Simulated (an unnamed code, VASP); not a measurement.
# H20C8N2O9 (C2/c) in two plane-wave programs, part 2 of 2

Wanted: the spread between two codes on one cell, functional and k mesh. The cell is taken from a series of runs on this material, whose earlier steps may have relaxed, scaled, displaced or heated it; both programs get it as it stands.

VASP 6.6.1 and the unnamed code.

So far. Step 2 (VASP: single point, r2SCAN with D3(BJ)): The run ends at a pressure of 1.35 GPa, with forces up to 4.8 eV/Å.

### Step 4. Comparison

Known differences besides the potentials themselves: VASP keeps PBE cores, the unnamed code makes them for the functional; fixed occupations in the unnamed code, narrow Gaussian smearing in VASP; the cutoff is 500 eV in the unnamed code and 660 eV in VASP (PREC = Accurate, projectors in real space). Total energies have different zeros and are not compared.

The two programs side by side:

```
              quantity  unnamed  VASP  difference
        pressure (GPa)    0.87   1.35       -0.48
gap on the k mesh (eV)   3.622  3.606      +0.016
```

Forces on 10 of the 156 atoms, those with the largest forces and the largest differences (eV/Å; atoms numbered as in POSCAR):

```
atom         unnamed x, y, z            VASP x, y, z
 H14  -0.096, -2.540, -3.267  -0.100, -2.608, -3.357
 C95    1.066, 2.149, -3.228    1.080, 2.172, -3.222
 C97    2.549, 0.251, -2.903    2.418, 0.553, -2.703
N114   -0.634, 1.332, -4.622   -0.625, 1.320, -4.621
N116  -2.184, -0.310, -3.444  -2.191, -0.308, -3.452
N118     0.635, 2.124, 3.043     0.639, 2.138, 3.064
O123    -0.686, 3.119, 1.690    -0.745, 3.058, 1.859
O147   0.013, -0.342, -0.531   0.268, -0.397, -1.071
O149   -0.658, -0.035, 1.344    -0.925, 0.054, 1.936
O150    0.423, 0.207, -0.748    0.656, 0.270, -1.303
```

The forces differ by 142 meV/Å r.m.s., which is 14.0 % of the r.m.s. force of 1.009 eV/Å (both taken over all components). A gap on the mesh is an upper bound, since the band edges may lie between its points.

### Step 5. Results

```yaml
r_m_s_force_difference_single_point_r2scan_with_d3_bj: 14 % of the r.m.s. force
```

What this shows: The r.m.s. force difference is 14 % of the r.m.s. force (single point, r2SCAN with D3(BJ)), beyond the 3 % picked in this series as the mark of a large difference. What causes the difference of the single point, r2SCAN with D3(BJ) pair stays open here. Such differences can come from data sets, numerical settings and the points named under the comparisons, not from the functional's error against experiment.

Measured cost of the runs behind these results (r2SCAN+D3(BJ), H20C8N2O9, 156 atoms, k-mesh 1×2×1), on shared hosts:

| program | run | cutoff | hardware | wall time |
| --- | --- | --- | --- | --- |
| VASP | SCF | 660 eV | 1 × NVIDIA H100 80GB HBM3 (shared with other runs) with 1 MPI rank × 3 threads of AMD EPYC 7R13 (Zen 3) | not given |
| unnamed code | SCF and DOS | 500 eV | 4 threads of Arm Neoverse V1 | 2.1 min |

[Lines on the potential files, build, host, timing and source positions are cut from VASP's logs without a mark.]

[Logs are printed without paths, hosts, clocks, repeated set-up lines and the standing remarks that a program may print on its own settings, such as how far it seeks lower states.]

[Hosts, paths, dates, database ids (printed as entryN), source tags and the programs' standing remarks are cut or masked in the printed files.]

[VASP runs that did not converge can be left out without a line of their own.]
